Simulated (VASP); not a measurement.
# Adsorption of H2Se on the (1 1 1) face of GaSb, part 4 of 7

Wanted: the adsorption energy and geometry of H2Se on the (1 1 1) face of GaSb. The molecule starts over a hollow site, tilted. The start is a cell from a database of measured crystal structures.

VASP 6.6.1, plane waves and PAW; the level of theory is named at each step.

So far. Step 4 (The free molecule): The run ended after 9 ionic steps, 0.052 eV below its first step, once the forces on the free atoms met EDIFFG = -0.03. Step 4 (The free molecule): Energy at zero smearing: -10.08564 eV.

The database entry behind the starting cell differs from later determinations by our own check (about 0.4 % long), so it need not match the best structure at ambient conditions.

## Step 5: Relaxing the adsorbed molecule

This step: PBE; plane waves and PAW (Sb, Ga, Se, H) (VASP 6.6.1).

System of this step: Ga8Sb8H2Se. The cell holds 19 atoms: 8 Sb, 8 Ga, 1 Se and 2 H. Its edges and angles: a = 8.652 Å, b = 8.652 Å, c = 24.111 Å, α = 90.0°, β = 90.0°, γ = 120.0°. It derives from GaSb. H2Se (tilted) over a hollow site of the (1 1 1) slab of GaSb, cut from the database cell. Vacuum lies along c.

The molecule is set on the slab as cut, not on the relaxed one, and relaxes with the free layers. ISYM = 0 lifts the symmetry, but a start on a mirror plane can still stay on it.

Input file INCAR:

```
SYSTEM = Ga8Sb8H2Se
PREC = Normal
ENCUT = 300
EDIFF = 1E-05
NELM = 120
ISMEAR = 0
SIGMA = 0.05
LREAL = Auto
ALGO = Fast
GGA = PE
NBANDS = 55
LORBIT = 11
LWAVE = .FALSE.
LCHARG = .FALSE.
NCORE = 4
IBRION = 2
NSW = 70
ISIF = 2
EDIFFG = -0.05
POTIM = 0.4
MAXMIX = 40
IDIPOL = 3
LDIPOL = .TRUE.
DIPOL = 0.5 0.5 0.462
ISYM = 0
```

Input file POSCAR:

```
Ga8Sb8H2Se
1.0
    8.6521585746      0.0000000000      0.0000000000
   -4.3260792873      7.4929891232      0.0000000000
    0.0000000000      0.0000000000     24.1114861836
Sb Ga Se H
8 8 1 2
Selective dynamics
Direct
    0.5000000000      0.0000000000      0.3392574000  F F F
    0.5000000000      0.5000000000      0.3392574000  F F F
    0.0000000000      0.0000000000      0.3392574000  F F F
    0.0000000000      0.5000000000      0.3392574000  F F F
    0.6666666700      0.8333333300      0.4857530900  T T T
    0.6666666700      0.3333333300      0.4857530900  T T T
    0.1666666700      0.8333333300      0.4857530900  T T T
    0.1666666700      0.3333333300      0.4857530900  T T T
    0.1666666700      0.8333333300      0.3758813200  F F F
    0.1666666700      0.3333333300      0.3758813200  F F F
    0.6666666700      0.8333333300      0.3758813200  F F F
    0.6666666700      0.3333333300      0.3758813200  F F F
    0.3333333300      0.6666666700      0.5223770200  T T T
    0.3333333300      0.1666666700      0.5223770200  T T T
    0.8333333300      0.6666666700      0.5223770200  T T T
    0.8333333300      0.1666666700      0.5223770200  T T T
   -0.0452274800     -0.1470543100      0.6336269000  T T T
   -0.1826577900     -0.1077976900      0.6607426000  T T T
    0.0000000000      0.0000000000      0.5903943900  T T T
```

Input file KPOINTS:

```
Automatic mesh
0
Gamma
2 2 1
0 0 0
```

PAW data sets: Sb, Ga, Se and H (PBE family, release 64).

On the command line:

```console
> mpirun -np 4 vasp_std
```

Output:

```text
[banner, memory and clock lines left out]
running    4 mpi-ranks, on    1 nodes
[...]
LDA part: xc-table for (Slater+PW92), standard interpolation
 POSCAR, INCAR and KPOINTS ok, starting setup
[...]
entering main loop
       N       E                     dE             d eps       ncg     rms          rms(c)
DAV:   1     0.343965399828E+03    0.34397E+03   -0.15061E+04   440   0.575E+02
DAV:   2    -0.197821663448E+02   -0.36375E+03   -0.35188E+03   632   0.134E+02
DAV:   3    -0.635672700724E+02   -0.43785E+02   -0.43300E+02   513   0.503E+01
DAV:   4    -0.650669332761E+02   -0.14997E+01   -0.14955E+01   584   0.113E+01
[...]
RMM:  21    -0.630445782564E+02   -0.17638E-04   -0.15709E-06   191   0.263E-03    0.218E-03
RMM:  22    -0.630445891144E+02   -0.10858E-04   -0.13550E-06   198   0.267E-03    0.664E-04
RMM:  23    -0.630445938883E+02   -0.47739E-05   -0.21587E-07   160   0.210E-03
   1 F= -.63044594E+02 E0= -.63029775E+02  d E =-.630446E+02
[... from here on, the cycles between the ionic steps are left out ...]
   2 F= -.63173040E+02 E0= -.63159095E+02  d E =-.128447E+00
   6 F= -.63331475E+02 E0= -.63321857E+02  d E =-.403477E-01
  11 F= -.63349919E+02 E0= -.63340603E+02  d E =-.637495E-02
  16 F= -.63375234E+02 E0= -.63365564E+02  d E =-.522488E-02
  21 F= -.63389869E+02 E0= -.63378637E+02  d E =-.872584E-02
  26 F= -.63402320E+02 E0= -.63391119E+02  d E =-.805812E-02
  31 F= -.63416200E+02 E0= -.63404895E+02  d E =-.131513E-01
  36 F= -.63440403E+02 E0= -.63430128E+02  d E =-.649767E-02
  41 F= -.63458426E+02 E0= -.63449319E+02  d E =-.122719E-01
  46 F= -.63472017E+02 E0= -.63464083E+02  d E =-.118878E-01
  51 F= -.63479553E+02 E0= -.63472299E+02  d E =-.723730E-02
  56 F= -.63485634E+02 E0= -.63478470E+02  d E =-.239942E-02
  61 F= -.63494631E+02 E0= -.63487563E+02  d E =-.408439E-02
  66 F= -.63502941E+02 E0= -.63495851E+02  d E =-.235221E-02
  69 F= -.63510072E+02 E0= -.63502904E+02  d E =-.534683E-02
  70 F= -.63513255E+02 E0= -.63506053E+02  d E =-.318298E-02
 trial-energy change:   -0.003183  1 .order   -0.003096   -0.004037   -0.002155
 step:   2.3427(harm=  2.8413)  dis= 0.01197  next Energy=   -63.514122 (dE=-0.405E-02)
```

Run time: 8.4 min. Hardware: 4 MPI ranks of Intel Xeon 6975P-C (Granite Rapids), shared host; peak memory 1 GiB.

OUTCAR, selected parts (step 5):

```text
 dipolmoment           0.000000      0.000000     -0.595724 electrons x Angstroem

 k-point     1 :       0.0000    0.0000    0.0000
  band No.  band energies     occupation
    ...
     32      -2.4639      2.00000
     33      -2.3762      2.00000
     34      -2.3191      2.00000
     35      -1.5818      1.04672
     36      -1.5771      0.94065
     37      -1.4076      0.00000
     38      -1.2507      0.00000
     39      -1.1257      0.00000
     40      -0.7822      0.00000
     41      -0.6087      0.00000
    ...

  Total        4.2325808      3.9639602     -0.3337886      0.2883443     -0.5776624     -0.0348689
  in kB        4.3382271      4.0629017     -0.3421201      0.2955414     -0.5920811     -0.0357393
  external PRESSURE =       2.6863363 kB  Pullay stress =       0.0000000 kB

 POSITION                                       TOTAL-FORCE (eV/Angst)
 -----------------------------------------------------------------------------------
      4.32608      0.00000      8.18000         0.005966      0.035850     -0.176468
      2.16304      3.74649      8.18000         0.055504     -0.004056     -0.091689
      0.00000      0.00000      8.18000         0.041354      0.006870     -0.133088
     -2.16304      3.74649      8.18000         0.026399      0.031785     -0.171746
      2.09592      6.32126     11.89834        -0.000294     -0.035201      0.017907
      4.53818      2.54061     11.96699        -0.002705     -0.058720     -0.025226
     -2.02637      6.21447     11.88562         0.004749      0.039903      0.003549
      0.00478      2.53218     11.93918         0.006332     -0.013423      0.040773
     -2.16304      6.24416      9.06306         0.034329      0.005075      0.122680
      0.00000      2.49766      9.06306        -0.089335      0.027682      0.129418
      2.16304      6.24416      9.06306        -0.106181      0.051098      0.096417
      4.32608      2.49766      9.06306         0.010874     -0.024605      0.268866
      0.07778      4.98295     12.94942         0.017995     -0.027135     -0.055766
      2.27921      1.29514     12.42905         0.001908      0.014886      0.025582
[...]
-----------------------------------------------------------------------------------
    total drift:                               -0.032169     -0.077645     -0.025925

  FREE ENERGIE OF THE ION-ELECTRON SYSTEM (eV)
  ---------------------------------------------------
  free  energy   TOTEN  =       -63.5132551092 eV

  energy  without entropy=      -63.4988516578  energy(sigma->0) =      -63.50605338

 vacuum level on the upper side and lower side of the slab         1.384         3.057

[... 3 parts as in an earlier step ...]

[... 11 further parts left out ...]
[key lines of the parts left out:]
E-fermi :  -1.5798
```

CONTCAR:

```
Ga8Sb8H2Se
   1.00000000000000
     8.6521585745999996    0.0000000000000000    0.0000000000000000
    -4.3260792872999998    7.4929891232000001    0.0000000000000000
     0.0000000000000000    0.0000000000000000   24.1114861836000003
  Sb              Ga              Se              H
     8     8     1     2
Selective dynamics
Direct
     0.5000000000000000    0.0000000000000000    0.3392574000000010   F   F   F
     0.5000000000000000    0.5000000000000000    0.3392574000000010   F   F   F
     0.0000000000000000    0.0000000000000000    0.3392574000000010   F   F   F
     0.0000000000000000    0.5000000000000000    0.3392574000000010   F   F   F
     0.6640547310609296    0.8436238120209386    0.4934716979643626   T   T   T
     0.6940464650081383    0.3390643132818764    0.4963190908287724   T   T   T
     0.1804821245587355    0.8293714320044686    0.4929443598473371   T   T   T
     0.1695226189543718    0.3379393620427971    0.4951655925418402   T   T   T
     0.1666666699999979    0.8333333300000021    0.3758813199999977   F   F   F
     0.1666666699999979    0.3333333300000021    0.3758813199999977   F   F   F
     0.6666666699999979    0.8333333300000021    0.3758813199999977   F   F   F
     0.6666666699999979    0.3333333300000021    0.3758813199999977   F   F   F
     0.3414973003075432    0.6650145845606169    0.5370645633556178   T   T   T
     0.3498500854070746    0.1728473608136420    0.5154825750625414   T   T   T
     0.8415584121490365    0.6823947316649699    0.5236038026857752   T   T   T
     0.8447075693290980    0.1635994068954142    0.5404939718783168   T   T   T
     0.9474452720404209    0.8250110822423015    0.6336345812343596   T   T   T
     0.7826841492895970    0.7975769897111200    0.6625666227163592   T   T   T
     0.9677698319176163    0.9904835245337531    0.6056431360497249   T   T   T
```

Relaxation path (22 of 70):

```
step  energy less that of the first step (eV)  largest force (eV/Å)
   1                                   0.0000                0.9815
   4                                  -0.2218                0.2782
   8                                  -0.2903                0.2581
  11                                  -0.3053                0.1837
  14                                  -0.3197                0.1934
  17                                  -0.3365                0.1408
  21                                  -0.3453                0.2869
  24                                  -0.3497                0.3397
  27                                  -0.3526                0.7031
  31                                  -0.3716                0.2478
  34                                  -0.3893                0.2388
  37                                  -0.4001                0.1123
  40                                  -0.4057                0.1169
  44                                  -0.4175                0.2985
  47                                  -0.4277                0.2046
  50                                  -0.4343                0.2706
  54                                  -0.4377                0.2886
  57                                  -0.4455                0.1399
  60                                  -0.4492                0.1504
  63                                  -0.4503                0.1379
  67                                  -0.4601                0.1460
  70                                  -0.4687                0.1193
```

The atoms that moved most (Å):

```
atom      dx      dy     dz  length
 H18   0.109  -0.709  0.044   0.719
Ga16   0.112  -0.023  0.437   0.451
 H19  -0.238  -0.071  0.368   0.444
Ga13   0.078  -0.012  0.354   0.363
 Sb6   0.212   0.043  0.255   0.334
 Sb8   0.005   0.035  0.227   0.230
 Sb7   0.137  -0.030  0.173   0.223
Se17   0.057  -0.209  0.000   0.217
```

The relaxed structure:

```
Sb Ga Se H
1.0
     8.65216    0.00000    0.00000
    -4.32608    7.49299    0.00000
     0.00000    0.00000   24.11149
Sb Ga Se H
8 8 1 2
Direct
  0.50000 0.00000 0.33926
  0.50000 0.50000 0.33926
  0.00000 0.00000 0.33926
  0.00000 0.50000 0.33926
  0.66405 0.84362 0.49347
  0.69405 0.33906 0.49632
  0.18048 0.82937 0.49294
  0.16952 0.33794 0.49517
  0.16667 0.83333 0.37588
  0.16667 0.33333 0.37588
  0.66667 0.83333 0.37588
  0.66667 0.33333 0.37588
  0.34150 0.66501 0.53706
  0.34985 0.17285 0.51548
  0.84156 0.68239 0.52360
  0.84471 0.16360 0.54049
  0.94745 0.82501 0.63363
  0.78268 0.79758 0.66257
  0.96777 0.99048 0.60564
```

The run used up its steps with a largest force of 0.12 eV/Å at its last finished step, so it is continued.

[end of part 4 of 7]

[Lines on the potential files, build, host, timing and source positions are cut from VASP's logs without a mark.]

[Logs are printed without paths, hosts, clocks, repeated set-up lines and the standing remarks that a program may print on its own settings, such as how far it seeks lower states.]

[Hosts, paths, dates, database ids (printed as entryN), source tags and the programs' standing remarks are cut or masked in the printed files.]

[Runs that stopped without an error message from VASP are left out.]

[In band tables of VASP the shares of atoms and orbitals are scaled to a sum of 1 inside the atoms' spheres.]
